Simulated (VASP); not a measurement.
# Ag (Fm-3m) in VASP: single point with PBE

Aim: the single point of Ag with PBE.

Everything below comes from runs of VASP 6.6.1. Logs are shortened: lines on timing, memory, paths and dates and some standing lists are left out, and cuts for length are marked.

## Step 1: Starting point

It takes space group Fm-3m (No. 225, cubic). Conventional cell: a = 4.086 Å, b = 4.086 Å, c = 4.086 Å, α = 90.00°, β = 90.00°, γ = 90.00°. Ag (site symmetry m-3m) has 12 Ag at 2.89 Å as nearest neighbours.

## Step 2: Single point, PBE

The input, INCAR:

```
  ALGO = Normal
  EDIFF = 1E-6
  ENCUT = 520
  GGA = PE
  ISIF = 2
  ISMEAR = -1
  LASPH = True
  LCHARG = False
  LREAL = False
  LWAVE = False
  NBANDS = 18
  NELM = 100
  PREC = Accurate
  SIGMA = 0.1
```

The input, KPOINTS:

```
k-points
0
Gamma
  14 14 10
```

The input, POSCAR:

```
Ag
1.0
    2.8893797293      0.0000000000      0.0000000000
    0.0000000000      2.8893797293      0.0000000000
    0.0000000000      0.0000000000      4.0862000000
Ag
2
Direct
    0.0000000000      0.0000000000      0.0000000000
    0.5000000000      0.5000000000      0.5000000000
```

Potentials or basis: VASP PAW PBE potentials, release 64 (Ag).

Started as:

```console
cat potpaw_PBE.64/Ag/POTCAR > POTCAR
mpirun -np 1 vasp_std > vasp.out
```

OUTCAR:

```text
EDIFF = 1E-6
   ENCUT = 520
   GGA = PE
   ISIF = 2
   ISMEAR = -1
   LASPH = True
   LREAL = False
   NELM = 100
   PREC = Accurate

 ion  position               nearest neighbor table
   1  0.000  0.000  0.000-   2 2.89   2 2.89   2 2.89   2 2.89   2 2.89   2 2.89   2 2.89   2 2.89

   2  0.500  0.500  0.500-   1 2.89   1 2.89   1 2.89   1 2.89   1 2.89   1 2.89   1 2.89   1 2.89

  LATTYP: Found a simple tetragonal cell.
 ALAT       =     2.8893797293
 C/A-ratio  =     1.4142135624

  Lattice vectors:

 A1 = (   2.8893797293,   0.0000000000,   0.0000000000)
 A2 = (   0.0000000000,   2.8893797293,   0.0000000000)
 A3 = (   0.0000000000,   0.0000000000,   4.0862000000)

Analysis of symmetry for initial positions (statically):
=====================================================================
 Subroutine PRICEL returns following result:

  LATTYP: Found a face centered cubic cell.
 ALAT       =     4.0862000000

  Lattice vectors:

 A1 = (  -1.4446898646,  -1.4446898646,  -2.0431000000)
 A2 = (   1.4446898646,  -1.4446898646,  -2.0431000000)
 A3 = (   0.0000000000,  -2.8893797293,  -0.0000000000)

   2 primitive cells build up your supercell.

 Routine SETGRP: Setting up the symmetry group for a
 simple tetragonal supercell.

 Subroutine GETGRP returns: Found 16 space group operations
 (whereof 16 operations were pure point group operations)
 out of a pool of 16 trial point group operations.

The static configuration has the point symmetry D_4h.

Analysis of symmetry for dynamics (positions and initial velocities):
=====================================================================
 Subroutine PRICEL returns following result:

  LATTYP: Found a face centered cubic cell.
 ALAT       =     4.0862000000

  Lattice vectors:

 A1 = (  -1.4446898646,  -1.4446898646,  -2.0431000000)
 A2 = (   1.4446898646,  -1.4446898646,  -2.0431000000)
 A3 = (   0.0000000000,  -2.8893797293,  -0.0000000000)

   2 primitive cells build up your supercell.

 Routine SETGRP: Setting up the symmetry group for a
 simple tetragonal supercell.

 Subroutine GETGRP returns: Found 16 space group operations
 (whereof 16 operations were pure point group operations)
 out of a pool of 16 trial point group operations.

The dynamic configuration has the point symmetry D_4h.

 Subroutine INISYM returns: Found 16 space group operations
 (whereof 16 operations are pure point group operations),
 and found     2 'primitive' translations

----------------------------------------------------------------------------------------

                                     Primitive cell

  volume of cell :      17.0569

  direct lattice vectors                    reciprocal lattice vectors
    -1.444689865 -1.444689865 -2.043100000    -0.346095042  0.000000000 -0.244726151
     1.444689865 -1.444689865 -2.043100000     0.346095042  0.000000000 -0.244726151
     0.000000000 -2.889379729 -0.000000000     0.000000000 -0.346095042  0.244726151

  length of vectors
     2.889379729  2.889379729  2.889379729     0.423878128  0.423878128  0.423878128

  position of ions in fractional coordinates (direct lattice)
     0.000000000  0.000000000  0.000000000

  ion indices of the primitive-cell ions
   primitive index   ion index
                 1           1

----------------------------------------------------------------------------------------

 KPOINTS: k-points

Automatic generation of k-mesh.
 Grid dimensions read from file:
 generate k-points for:   14   14   10

 Generating k-lattice:

  Cartesian coordinates                     Fractional coordinates (reciprocal lattice)
     0.024721074  0.000000000  0.000000000     0.071428571  0.000000000  0.000000000
     0.000000000  0.024721074  0.000000000     0.000000000  0.071428571  0.000000000
     0.000000000  0.000000000  0.024472615     0.000000000  0.000000000  0.100000000

  Length of vectors
     0.024721074  0.024721074  0.024472615

  Shift w.r.t. Gamma in fractional coordinates (k-lattice)
     0.000000000  0.000000000  0.000000000

 Subroutine IBZKPT returns following result:
 ===========================================

 Found    216 irreducible k-points:

 Following reciprocal coordinates:
            Coordinates               Weight
  0.000000  0.000000  0.000000      1.000000
  0.071429  0.000000  0.000000      4.000000
  0.142857  0.000000  0.000000      4.000000
  0.214286  0.000000  0.000000      4.000000
  0.285714  0.000000  0.000000      4.000000
  0.357143  0.000000  0.000000      4.000000
[... 16 lines left out ...]
  0.285714  0.214286  0.000000      8.000000
  0.357143  0.214286  0.000000      8.000000
 [... further k-points ...]
   k-points           NKPTS =    216   k-points in BZ     NKDIM =    216   number of bands    NBANDS=     18
   number of dos      NEDOS =    301   number of ions     NIONS =      2
   total plane-waves  NPLWV =  17280
   dimension x,y,z NGX =    24 NGY =   24 NGZ =   30
   dimension x,y,z NGXF=    48 NGYF=   48 NGZF=   60
   ions per type =               2
   NGX,Y,Z   is equivalent  to a cutoff of  13.81, 13.81, 12.21 a.u.
   NGXF,Y,Z  is equivalent  to a cutoff of  27.62, 27.62, 24.41 a.u.
 SYSTEM =  unknown system
   PREC   = accura    normal or accurate (medium, high low for compatibility)
   ISTART =      0    job   : 0-new  1-cont  2-samecut
   ICHARG =      2    charge: 1-file 2-atom 10-const
   ISPIN  =      1    spin polarized calculation?
   LNONCOLLINEAR =      F non collinear calculations
   LSORBIT =      F    spin-orbit coupling
   LASPH  =      T    aspherical Exc in radial PAW
   ENCUT  =  520.0 eV  38.22 Ry    6.18 a.u.   5.37  5.37  7.60*2*pi/ulx,y,z
   NELM   =    100;   NELMIN=  2; NELMDL= -5     # of ELM steps
   EDIFF  = 0.1E-05   stopping-criterion for ELM
   LREAL  =      F    real-space projection
   EDIFFG = 0.1E-04   stopping-criterion for IOM
   NSW    =      0    number of steps for IOM
   IBRION =     -1    ionic relax: 0-MD 1-quasi-New 2-CG
   NFREE  =      0    steps in history (QN), initial steepest desc. (CG)
   ISIF   =      2    stress and relaxation
   ISYM   =      2    0-nonsym 1-usesym 2-fastsym
   POTIM  = 0.5000    time-step for ionic-motion
   TEBEG  =    0.0;   TEEND  =   0.0 temperature during run
   PSTRESS=    0.0 pullay stress
   NELECT =      22.0000    total number of electrons
   NUPDOWN=      -1.0000    fix difference up-down
   EMIN   =  10.00;   EMAX   =-10.00  energy-range for DOS
   EFERMI =   0.00;   METHOD = LEGACY
   ISMEAR =    -1;   SIGMA  =   0.10  broadening in eV -4-tet -1-fermi 0-gaus
   EFERMI_NEDOS =   21; number of points for ismear=-14 and -15
   IALGO  =     38    algorithm
   IMIX   =      4    mixing-type and parameters
     AMIX     =   0.40;   BMIX     =  1.00
     AMIX_MAG =   1.60;   BMIX_MAG =  1.00
  volume/ion in A,a.u.               =      17.06       115.11
  Fermi-wavevector in a.u.,A,eV,Ry     =   1.414402  2.672832 27.218893  2.000532
  Thomas-Fermi vector in A             =   2.535948
   LORBIT       =      0    0 simple, 1 ext, 2 COOP (PROOUT), +10 PAW based schemes
   GGA     = PE    functional components
   LHFCALC =     F    Hartree Fock is set to
   AEXX    =    0.0000 exact exchange contribution
   IVDW    =     0    specifies the selected vdW correction
   LEPSILON=     F    determine dielectric tensor
   LRPA    =     F    only Hartree local field effects (RPA)
 non-spin polarized calculation
  energy-cutoff  :      520.00
  volume of cell :       34.11
 maximum number of plane-waves:       933
 NGX is ok and might be reduce to    24
   NGX = 11   NGY = 11   NGZ = 15

 number of electron      21.9999993 magnetization

 Free energy of the ion-electron system (eV)
  ---------------------------------------------------
  ext. energy  EPLUGINS =         0.00000000
  ---------------------------------------------------
  free energy    TOTEN  =        -5.42340231 eV

  energy without entropy =       -5.40629149  energy(sigma->0) =       -5.41484690

 E-fermi :   8.4432     XC(G=0): -12.2078

 val. band max:        8.3788631858   @ k =   0.5000   0.1429   0.2000
 cond. band min:       8.4504320529   @ k =   0.5000   0.2143   0.0000
 fundamental gap:      0.0715688671
 Fermi energy:         8.4432432947

 k-point     1 :       0.0000    0.0000    0.0000
  band No.  band energies     occupation
      1       0.6598      2.00000
      2       1.9839      2.00000
      3       2.1245      2.00000
      4       3.6183      2.00000
      5       3.6183      2.00000
      6       3.6197      2.00000
[... 10 lines left out ...]
     17      25.6025      0.00000
     18      25.6727      0.00000

 k-point     2 :       0.0714    0.0000    0.0000
  band No.  band energies     occupation
      1       0.7664      2.00000
      2       2.0376      2.00000
      3       2.1784      2.00000
      4       3.5887      2.00000
      5       3.6447      2.00000
      6       3.6575      2.00000
[... 10 lines left out ...]
     17      25.5874      0.00000
     18      26.5677      0.00000

 k-point     3 :       0.1429    0.0000    0.0000
  band No.  band energies     occupation
      1       1.0755      2.00000
      2       2.1620      2.00000
      3       2.3618      2.00000
      4       3.5083      2.00000
      5       3.7225      2.00000
      6       3.7568      2.00000
[... 10 lines left out ...]
     17      25.4769      0.00000
     18      25.6074      0.00000

 k-point     4 :       0.2143    0.0000    0.0000
  band No.  band energies     occupation
      1       1.5507      2.00000
      2       2.3231      2.00000
      3       2.6652      2.00000
      4       3.3998      2.00000
      5       3.8478      2.00000
      6       3.8638      2.00000
[... 375 lines left out ...]
      4       3.0296      2.00000
      5       3.7029      2.00000
      6       4.2759      2.00000
[... 10 lines left out ...]
     17      24.0652      0.00000
     18      24.8330      0.00000

 k-point    23 :       0.2857    0.2143    0.0000
  band No.  band energies     occupation
      1       2.4795      2.00000
      2       2.7559      2.00000
      3       2.8396      2.00000
      4       3.3374      2.00000
      5       3.3482      2.00000
      6       4.2585      2.00000
[... 10 lines left out ...]
     17      22.6936      0.00000
     18      24.2037      0.00000

 k-point    24 :       0.3571    0.2143    0.0000
  band No.  band energies     occupation
      1       2.6228      2.00000
      2       2.7299      2.00000
      3       2.7832      2.00000
      4       3.0546      2.00000
      5       3.6010      2.00000
      6       4.1819      2.00000
[... 10 lines left out ...]
     17      21.1711      0.00000
     18      22.8999      0.00000

 [... further k-points ...]
[... 5 lines left out ...]
  --------------------------------------------------------------------------------------
  -------------------------------------------------------------------------------------
  Total        0.9828499      0.9828499      0.9059423      0.0000000      0.0000000      0.0000000
  in kB       46.1603325     46.1603325     42.5483067      0.0000000      0.0000000      0.0000000
  external PRESSURE =      44.9563239 kB  Pullay stress =       0.0000000 kB

 VOLUME and BASIS-vectors are now :
 -----------------------------------------------------------------------------
  energy-cutoff  :      520.00
  volume of cell :       34.11
      direct lattice vectors                 reciprocal lattice vectors
     2.889379729  0.000000000  0.000000000     0.346095042  0.000000000  0.000000000
     0.000000000  2.889379729  0.000000000     0.000000000  0.346095042  0.000000000
     0.000000000  0.000000000  4.086200000     0.000000000  0.000000000  0.244726151

 POSITION                                       TOTAL-FORCE (eV/Angst)
 -----------------------------------------------------------------------------------
      0.00000      0.00000      0.00000         0.000000      0.000000     -0.000000
      1.44469      1.44469      2.04310        -0.000000     -0.000000      0.000000
 -----------------------------------------------------------------------------------
    total drift:                                0.000000      0.000000     -0.000000

  FREE ENERGIE OF THE ION-ELECTRON SYSTEM (eV)
  ---------------------------------------------------
  free  energy   TOTEN  =        -5.4234023051 eV

  energy  without entropy=       -5.4062914885  energy(sigma->0) =       -5.41484690
```

Wall time 35 s (1 thread of Intel Xeon Platinum 8488C (Sapphire Rapids), shared host); peak memory 0.22 GiB.

Results:

* Free energy: -5.4234 eV
* Pressure: 4.5 GPa
* Band gap on the k mesh: none (metal or under the smearing width)

Caveat: the run breaks the cell's symmetry a little.
